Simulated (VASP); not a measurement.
# Si30C (a cell with a defect) in VASP: notebook, part 2 of 2

VASP 6.6.1. Earlier steps stand in the parts before.

## 4. Single point, PBE

The input, INCAR:

```
SYSTEM = Si30C
  ALGO = Normal
  EDIFF = 1E-6
  ENCUT = 520
  GGA = PE
  GGA_COMPAT = .FALSE.
  ISIF = 2
  ISMEAR = -1
  LASPH = .TRUE.
  LCHARG = .FALSE.
  LREAL = Auto
  LWAVE = .FALSE.
  NBANDS = 83
  NELECT = 126.0
  NELM = 120
  PREC = Accurate
  SIGMA = 0.01
```

The input, KPOINTS:

```
Automatic mesh
0
Gamma
  1 1 1
  0.25 0.25 0.25
```

The input, POSCAR:

```
Si30C
1.0
   -5.4697269702      5.4697269702      5.4697269702
    5.4697269702     -5.4697269702      5.4697269702
    5.4697269702      5.4697269702     -5.4697269702
Si C
30 1
Direct
   -0.0067435125      0.0002917479      0.2417774313
   -0.0029665384      0.2459198451      0.0025264699
    0.0002775897      0.5007871029      0.7486092527
   -0.0005748712      0.7490472214      0.4988245517
    0.2462366546      0.0001618793     -0.0028324815
    0.2515596795      0.2584851352      0.7537891782
    0.2507530490      0.7580801897      0.2564362587
    0.4933114941     -0.0038022311      0.7412341897
    0.5114211335      0.2895016721      0.4985757145
    0.5119410487      0.5010276350      0.2893807488
    0.4933902482      0.7427907083     -0.0000121350
    0.7483752092      0.0023575826      0.5013547604
    0.7506387372      0.2510887509      0.2504576011
    0.7463017156      0.4982038134     -0.0006385640
    0.7220672584      0.7102411758      0.7101263698
   -0.0003443260      0.0022696787      0.5000983204
    0.0055257980      0.2604582416      0.2613752129
   -0.0012110586      0.4996466025      0.0002265047
   -0.0059005927      0.7486244845      0.7478843518
    0.2557142728      0.0171933734      0.2555802018
    0.2562365593      0.2594764592      0.0139332673
    0.2461393063      0.5032432056      0.7392574308
    0.2427306908      0.7372738340      0.4960518295
    0.4976580823     -0.0010837126     -0.0024831280
    0.4968487456      0.2555231057      0.7400142924
    0.4994417285      0.7440291895      0.2599555414
    0.7414865986     -0.0144913877      0.7437647442
    0.7457620181      0.2517899714      0.4992604208
    0.7455147367      0.5004568872      0.2508672883
    0.7388720691      0.7398732076     -0.0173514004
    0.5683179854      0.5002321819      0.4993460986
```

Potentials or basis: VASP PAW PBE potentials, release 64 (Si, C).

Started as:

```
cat potpaw_PBE.64/Si/POTCAR potpaw_PBE.64/C/POTCAR > POTCAR
mpirun -np 1 vasp_std > vasp.out
```

OUTCAR:

```text
SYSTEM = Si30C
   EDIFF = 1E-6
   ENCUT = 520
   GGA = PE
   ISIF = 2
   ISMEAR = -1
   LASPH = .TRUE.
   LREAL = Auto
   NELECT = 126.0
   NELM = 120
   PREC = Accurate

 ion  position               nearest neighbor table
   1  0.993  0.000  0.242-  17 2.37  20 2.39  16 2.42  30 2.44
   2  0.997  0.246  0.003-  21 2.38  17 2.38  18 2.41  27 2.45
   3  0.000  0.501  0.749-  22 2.35  19 2.37  28 2.38  18 2.39
   4  0.999  0.749  0.499-  23 2.35  29 2.37  19 2.38  16 2.39
   5  0.246  0.000  0.997-  20 2.37  21 2.38  19 2.38  24 2.38
   6  0.252  0.258  0.754-  25 2.38  22 2.38  16 2.41  21 2.45
[... 8 lines left out ...]
  15  0.722  0.710  0.710-  31 1.88  19 2.36  30 2.45  27 2.45
  16  1.000  0.002  0.500-  12 2.38   4 2.39   6 2.41   1 2.42
  17  0.006  0.260  0.261-  13 2.35   1 2.37   2 2.38
  18  0.999  0.500  0.000-  14 2.38   3 2.39   2 2.41   7 2.42
  19  0.994  0.749  0.748-  15 2.36   3 2.37   5 2.38   4 2.38
  20  0.256  0.017  0.256-   5 2.37   1 2.39   7 2.44   9 2.45
  21  0.256  0.259  0.014-   5 2.38   2 2.38   6 2.45  10 2.45
  22  0.246  0.503  0.739-   3 2.35  11 2.37   6 2.38
  23  0.243  0.737  0.496-   4 2.35   7 2.37   8 2.39
  24  0.498  0.999  0.998-   5 2.38  13 2.39   8 2.41  11 2.42
  25  0.497  0.256  0.740-  14 2.38   6 2.38   8 2.45   9 2.45
  26  0.499  0.744  0.260-  12 2.37   7 2.39  11 2.44  10 2.45
  27  0.741  0.986  0.744-  12 2.38   8 2.38   2 2.45  15 2.45
  28  0.746  0.252  0.499-   9 2.36  13 2.37   3 2.38  12 2.38
  29  0.746  0.500  0.251-  10 2.36   4 2.37  13 2.38  14 2.38
  30  0.739  0.740  0.983-  14 2.37  11 2.39   1 2.44  15 2.45
  31  0.568  0.500  0.499-  10 1.88   9 1.88  15 1.88

  LATTYP: Found a body centered cubic cell.
 ALAT       =    10.9394539404

  Lattice vectors:

 A1 = (  -5.4697269702,   5.4697269702,   5.4697269702)
 A2 = (   5.4697269702,  -5.4697269702,   5.4697269702)
 A3 = (   5.4697269702,   5.4697269702,  -5.4697269702)

Analysis of symmetry for initial positions (statically):
=====================================================================
[... 182 lines left out ...]
   LORBIT       =      0    0 simple, 1 ext, 2 COOP (PROOUT), +10 PAW based schemes
   GGA     = PE    functional components
   LHFCALC =     F    Hartree Fock is set to
   AEXX    =    0.0000 exact exchange contribution
   IVDW    =     0    specifies the selected vdW correction
   LEPSILON=     F    determine dielectric tensor
   LRPA    =     F    only Hartree local field effects (RPA)
 non-spin polarized calculation
  energy-cutoff  :      520.00
  volume of cell :      654.57
 maximum number of plane-waves:     17604
 NGX is ok and might be reduce to    70
   NGX = 35   NGY = 35   NGZ = 35

 number of electron     126.0000001 magnetization

 Free energy of the ion-electron system (eV)
  ---------------------------------------------------
  ext. energy  EPLUGINS =         0.00000000
  ---------------------------------------------------
  free energy    TOTEN  =      -153.84147156 eV

  energy without entropy =     -153.81750131  energy(sigma->0) =     -153.82948644

 E-fermi :   5.6603     XC(G=0):  -9.1956

 val. band max:        5.6512045578   @ k =   0.2500   0.2500   0.2500
 cond. band min:       5.6694246660   @ k =   0.2500   0.2500   0.2500
 fundamental gap:      0.0182201081
 Fermi energy:         5.6603146119

 k-point     1 :       0.2500    0.2500    0.2500
  band No.  band energies     occupation
      1      -6.9639      2.00000
      2      -5.7963      2.00000
      3      -5.7892      2.00000
      4      -5.6490      2.00000
      5      -4.9585      2.00000
      6      -4.0450      2.00000
[... 67 lines left out ...]
     74       6.9562      0.00000
     75       6.9744      0.00000
 [bands above 75 left out]

------------------------ aborting loop because EDIFF is reached ----------------------------------------

  FORCE on cell =-STRESS in cart. coord.  units (eV):
  Direction    XX          YY          ZZ          XY          YZ          ZX
  --------------------------------------------------------------------------------------
  -------------------------------------------------------------------------------------
  Total        7.5906344      7.8259257      7.5261280     -3.9365304      4.0039738     -4.2557045
  in kB       18.5794016     19.1553181     18.4215108     -9.6353446      9.8004241    -10.4165790
  external PRESSURE =      18.7187435 kB  Pullay stress =       0.0000000 kB

 VOLUME and BASIS-vectors are now :
 -----------------------------------------------------------------------------
  energy-cutoff  :      520.00
  volume of cell :      654.57
      direct lattice vectors                 reciprocal lattice vectors
    -5.469726970  5.469726970  5.469726970     0.000000000  0.091412241  0.091412241
     5.469726970 -5.469726970  5.469726970     0.091412241  0.000000000  0.091412241
     5.469726970  5.469726970 -5.469726970     0.091412241  0.091412241  0.000000000

 POSITION                                       TOTAL-FORCE (eV/Angst)
 -----------------------------------------------------------------------------------
     -4.10879      6.75370      4.11198        -0.003849      0.059154      0.007854
     -4.09457      4.12221      6.78480        -0.000084     -0.007031     -0.060303
      6.83234      1.35704     -1.35400        -0.018139     -0.003607     -0.024622
      1.35894      4.09793      6.83523         0.024526      0.019685     -0.001389
      4.10827      6.80020     -4.10650         0.001146     -0.004931      0.005752
      4.16090      4.08514     -1.33322         0.061607     -0.002471     -0.007356
[... 23 lines left out ...]
      5.38030      5.36934      2.71351         0.043020     -0.015230     -0.004923
      2.35888      3.10370      3.11339        -0.003515      0.007644      0.009117
 -----------------------------------------------------------------------------------
    total drift:                               -0.017248      0.031416      0.003917

  FREE ENERGIE OF THE ION-ELECTRON SYSTEM (eV)
  ---------------------------------------------------
  free  energy   TOTEN  =      -153.8414715600 eV

  energy  without entropy=     -153.8175013121  energy(sigma->0) =     -153.82948644
```

Run time: 5.1 min. Hardware: 1 thread of Intel Xeon 8481C, shared host; peak memory 0.68 GiB.

What came out:

```yaml
Free_energy: -153.8415 eV
Largest_force: 0.071 eV/Å
```

Forces in eV/Å, atoms in the order of the input:
```
Si  -0.004  0.059  0.008
Si   0.000 -0.007 -0.060
Si  -0.018 -0.004 -0.025
Si   0.025  0.020 -0.001
Si   0.001 -0.005  0.006
Si   0.062 -0.002 -0.007
Si  -0.061  0.011  0.001
Si   0.006 -0.062 -0.001
Si   0.009  0.017 -0.005
Si  -0.016 -0.009 -0.009
Si  -0.011  0.003  0.064
Si   0.004  0.005  0.001
Si   0.001 -0.023  0.016
Si  -0.002 -0.002 -0.003
Si   0.005 -0.008  0.014
Si  -0.043 -0.034 -0.007
Si   0.001 -0.046  0.047
Si   0.037 -0.006  0.041
Si  -0.003 -0.020  0.018
Si   0.016 -0.002 -0.042
Si  -0.023  0.038 -0.001
Si  -0.050 -0.002 -0.051
Si   0.051  0.046  0.000
Si   0.008  0.046 -0.035
Si   0.001  0.025  0.038
Si   0.003 -0.043 -0.017
Si  -0.041 -0.002  0.025
Si   0.020  0.015  0.002
Si  -0.019  0.001 -0.020
Si   0.043 -0.015 -0.005
C   -0.004  0.008  0.009
```

Caveat: the k points lie up to 0.81 Å⁻¹ apart, too coarse for converged energies, forces and pressures; the cell carries a net charge on a neutralising background, which shifts energy and pressure; the cell is charged against a uniform background, so pressure and absolute levels hang on convention.

## 5. Single point, PBE

The input, INCAR:

```
  PREC = Accurate
  ENCUT = 520
  EDIFF = 1E-6
  ISMEAR = -1
  SIGMA = 0.01
  LREAL = Auto
  LASPH = True
  NELM = 120
  ALGO = Normal
  ISIF = 2
  LWAVE = False
  LCHARG = False
  GGA = PE
  NELECT = 122.0
  NBANDS = 83
  GGA_COMPAT = False
```

The input, KPOINTS:

```
Automatic mesh
0
Gamma
  1 1 1
```

The input, POSCAR:

```
Si30C
1.0
   -5.4697269702      5.4697269702      5.4697269702
    5.4697269702     -5.4697269702      5.4697269702
    5.4697269702      5.4697269702     -5.4697269702
Si C
30 1
Direct
   -0.0019831919     -0.0051298243      0.2455457000
   -0.0019722701      0.2449846807     -0.0045075257
   -0.0055118298      0.4992941230      0.7482272822
   -0.0054783908      0.7476016735      0.4998896620
    0.2470196741     -0.0020770983     -0.0014309599
    0.2523535445      0.2492440193      0.7542297397
    0.2523501723      0.7536047295      0.2499159483
    0.5023086976      0.0035730237      0.7498566661
    0.5057567060      0.2858960057      0.4998694291
    0.5057692249      0.4993194971      0.2864315386
    0.5024071123      0.7493623277      0.0042770840
    0.7483867003      0.0006341216      0.4998882529
    0.7461381350      0.2509665205      0.2515459035
    0.7483296266      0.4992340115      0.0011807923
    0.7191734701      0.7127365582      0.7132935901
   -0.0003737179      0.0018589885      0.4998911404
   -0.0218067705      0.2293320009      0.2299138815
   -0.0003324084      0.4993229718      0.0025070998
   -0.0031844559      0.7479640121      0.7485572912
    0.2574466007      0.0147239219      0.2557657876
    0.2574184750      0.2551031657      0.0153443075
    0.2481690974      0.4993275297      0.7697776321
    0.2481128564      0.7687975211      0.4998872501
    0.4970458571     -0.0033009610     -0.0027317210
    0.5015435580      0.2588346354      0.7439845130
    0.5015682703      0.7434838244      0.2594951604
    0.7419495099     -0.0161381657      0.7402797984
    0.7481551866      0.2506080797      0.4998916219
    0.7481880597      0.4993146822      0.2511993964
    0.7419434545      0.7396426407     -0.0155953940
    0.5579354523      0.4993181012      0.4998652146
```

Potentials or basis: VASP PAW PBE potentials, release 64 (Si, C).

Started as:

```
cat potpaw_PBE.64/Si/POTCAR potpaw_PBE.64/C/POTCAR > POTCAR
mpirun -np 1 vasp_gam > vasp.out
```

OUTCAR:

```text
PREC = Accurate
   ENCUT = 520
   EDIFF = 1E-6
   ISMEAR = -1
   LREAL = Auto
   LASPH = True
   NELM = 120
   ISIF = 2
   GGA = PE
   NELECT = 122.0

 ion  position               nearest neighbor table
   1  0.998  0.995  0.246-  17 2.34  20 2.37  16 2.38  30 2.44
   2  0.998  0.245  0.995-  17 2.34  21 2.37  18 2.38  27 2.44
   3  0.994  0.499  0.748-  22 2.34  19 2.35  28 2.35  18 2.39
   4  0.995  0.748  0.500-  23 2.34  29 2.35  19 2.35  16 2.39
   5  0.247  0.998  0.999-  20 2.35  21 2.35  19 2.37  24 2.38
   6  0.252  0.249  0.754-  22 2.34  25 2.37  16 2.38  21 2.44
[... 8 lines left out ...]
  15  0.719  0.713  0.713-  31 1.91  27 2.42  30 2.42  19 2.43
  16  1.000  0.002  0.500-  12 2.38   1 2.38   6 2.38   4 2.39
  17  0.978  0.229  0.230-   2 2.34   1 2.34  13 2.34
  18  1.000  0.499  0.003-  14 2.38   2 2.38   7 2.38   3 2.39
  19  0.997  0.748  0.749-   4 2.35   3 2.35   5 2.37  15 2.43
  20  0.257  0.015  0.256-   5 2.35   1 2.37   9 2.42   7 2.44
  21  0.257  0.255  0.015-   5 2.35   2 2.37  10 2.42   6 2.44
  22  0.248  0.499  0.770-  11 2.34   6 2.34   3 2.34
  23  0.248  0.769  0.500-   8 2.34   7 2.34   4 2.34
[... 233 lines left out ...]
 k-point     1 :       0.0000    0.0000    0.0000
  band No.  band energies     occupation
      1      -7.1504      2.00000
      2      -6.1564      2.00000
      3      -4.7181      2.00000
      4      -4.7180      2.00000
      5      -4.6457      2.00000
      6      -4.6410      2.00000
[... 65 lines left out ...]
     72       7.5051      0.00000
     73       7.5052      0.00000
 [bands above 73 left out]

------------------------ aborting loop because EDIFF is reached ----------------------------------------

  FORCE on cell =-STRESS in cart. coord.  units (eV):
  Direction    XX          YY          ZZ          XY          YZ          ZX
  --------------------------------------------------------------------------------------
  -------------------------------------------------------------------------------------
  Total      -26.3520860    -26.3506053    -26.3571572     -3.9468078      3.9740426     -3.9683060
  in kB      -64.5013263    -64.4977021    -64.5137389     -9.6605004      9.7271623     -9.7131210
  external PRESSURE =     -64.5042558 kB  Pullay stress =       0.0000000 kB

 VOLUME and BASIS-vectors are now :
 -----------------------------------------------------------------------------
  energy-cutoff  :      520.00
  volume of cell :      654.57
      direct lattice vectors                 reciprocal lattice vectors
    -5.469726970  5.469726970  5.469726970     0.000000000  0.091412241  0.091412241
     5.469726970 -5.469726970  5.469726970     0.091412241  0.000000000  0.091412241
     5.469726970  5.469726970 -5.469726970     0.091412241  0.091412241  0.000000000

 POSITION                                       TOTAL-FORCE (eV/Angst)
 -----------------------------------------------------------------------------------
      1.32586      1.36028      9.55748         0.058587     -0.052756     -0.202326
      1.32613      9.56401      1.35387         0.056275     -0.200404     -0.054015
      1.38402      6.80118      4.07798         0.034015     -0.045738     -0.034088
      1.38368      4.08484      6.79468         0.035387     -0.034289     -0.045298
      9.56914      1.35466      1.34760         0.018201     -0.112628     -0.113100
      4.10842      4.14244     -1.38183         0.051633     -0.059650     -0.202399
[... 23 lines left out ...]
      5.37184      5.39701      2.71945        -0.055945     -0.006740      0.185059
      2.41351      3.05475      3.04876        -0.137049      0.133362      0.127259
 -----------------------------------------------------------------------------------
    total drift:                               -0.009558      0.011794      0.008154

  FREE ENERGIE OF THE ION-ELECTRON SYSTEM (eV)
  ---------------------------------------------------
  free  energy   TOTEN  =      -175.0898358540 eV

  energy  without entropy=     -175.0898358540  energy(sigma->0) =     -175.08983585
```

stdout:

```text
POSCAR found type information on POSCAR SiC
 POSCAR found :  2 types and      31 ions
 scaLAPACK will be used
 LDA part: xc-table for (Slater+PW92), standard interpolation
 POSCAR, INCAR and KPOINTS ok, starting setup
 FFT: planning ... GRIDC
 FFT: planning ... GRID_SOFT
 FFT: planning ... GRID
 WAVECAR not read
 entering main loop
 the old and the new charge density differ
 old charge density:   124.00000 new  122.00000
    0.193E+01
```

Wall time 2.4 min (1 thread of Intel Xeon (Emerald Rapids), shared host); peak memory 0.63 GiB.

What came out:

```yaml
Free_energy: -175.0898 eV
Largest_force: 0.331 eV/Å
```

Forces on the atoms (eV/Å):
```
Si   0.059 -0.053 -0.202
Si   0.056 -0.200 -0.054
Si   0.034 -0.046 -0.034
Si   0.035 -0.034 -0.045
Si   0.018 -0.113 -0.113
Si   0.052 -0.060 -0.202
Si   0.052 -0.202 -0.058
Si   0.201 -0.052 -0.057
Si   0.137 -0.135  0.036
Si   0.139  0.038 -0.139
Si   0.200 -0.058 -0.052
Si   0.115 -0.115 -0.020
Si   0.045 -0.033 -0.034
Si   0.112 -0.018 -0.112
Si  -0.036 -0.138 -0.139
Si  -0.185  0.186  0.202
Si   0.111  0.044  0.043
Si  -0.180  0.199  0.183
Si  -0.044  0.020  0.020
Si   0.008  0.182  0.056
Si   0.008  0.056  0.186
Si  -0.044 -0.110  0.042
Si  -0.042  0.042 -0.108
Si  -0.198  0.180  0.183
Si  -0.181 -0.007  0.057
Si  -0.185  0.054 -0.007
Si  -0.055  0.184 -0.007
Si  -0.019  0.018  0.045
Si  -0.019  0.043  0.017
Si  -0.056 -0.007  0.185
C   -0.137  0.133  0.127
```

Levels at points of the mesh, in eV from the Fermi level:
```tsv
k point	band 59	band 60	band 61	band 62	band 63	band 64
(0.00, 0.00, 0.00)	-0.60	-0.28	-0.28	0.64	0.94	0.94
```

Caveat: the k points lie up to 0.81 Å⁻¹ apart, too coarse for converged energies, forces and pressures; the cell carries a net charge on a neutralising background, which shifts energy and pressure; the cell is charged against a uniform background, so pressure and absolute levels hang on convention.
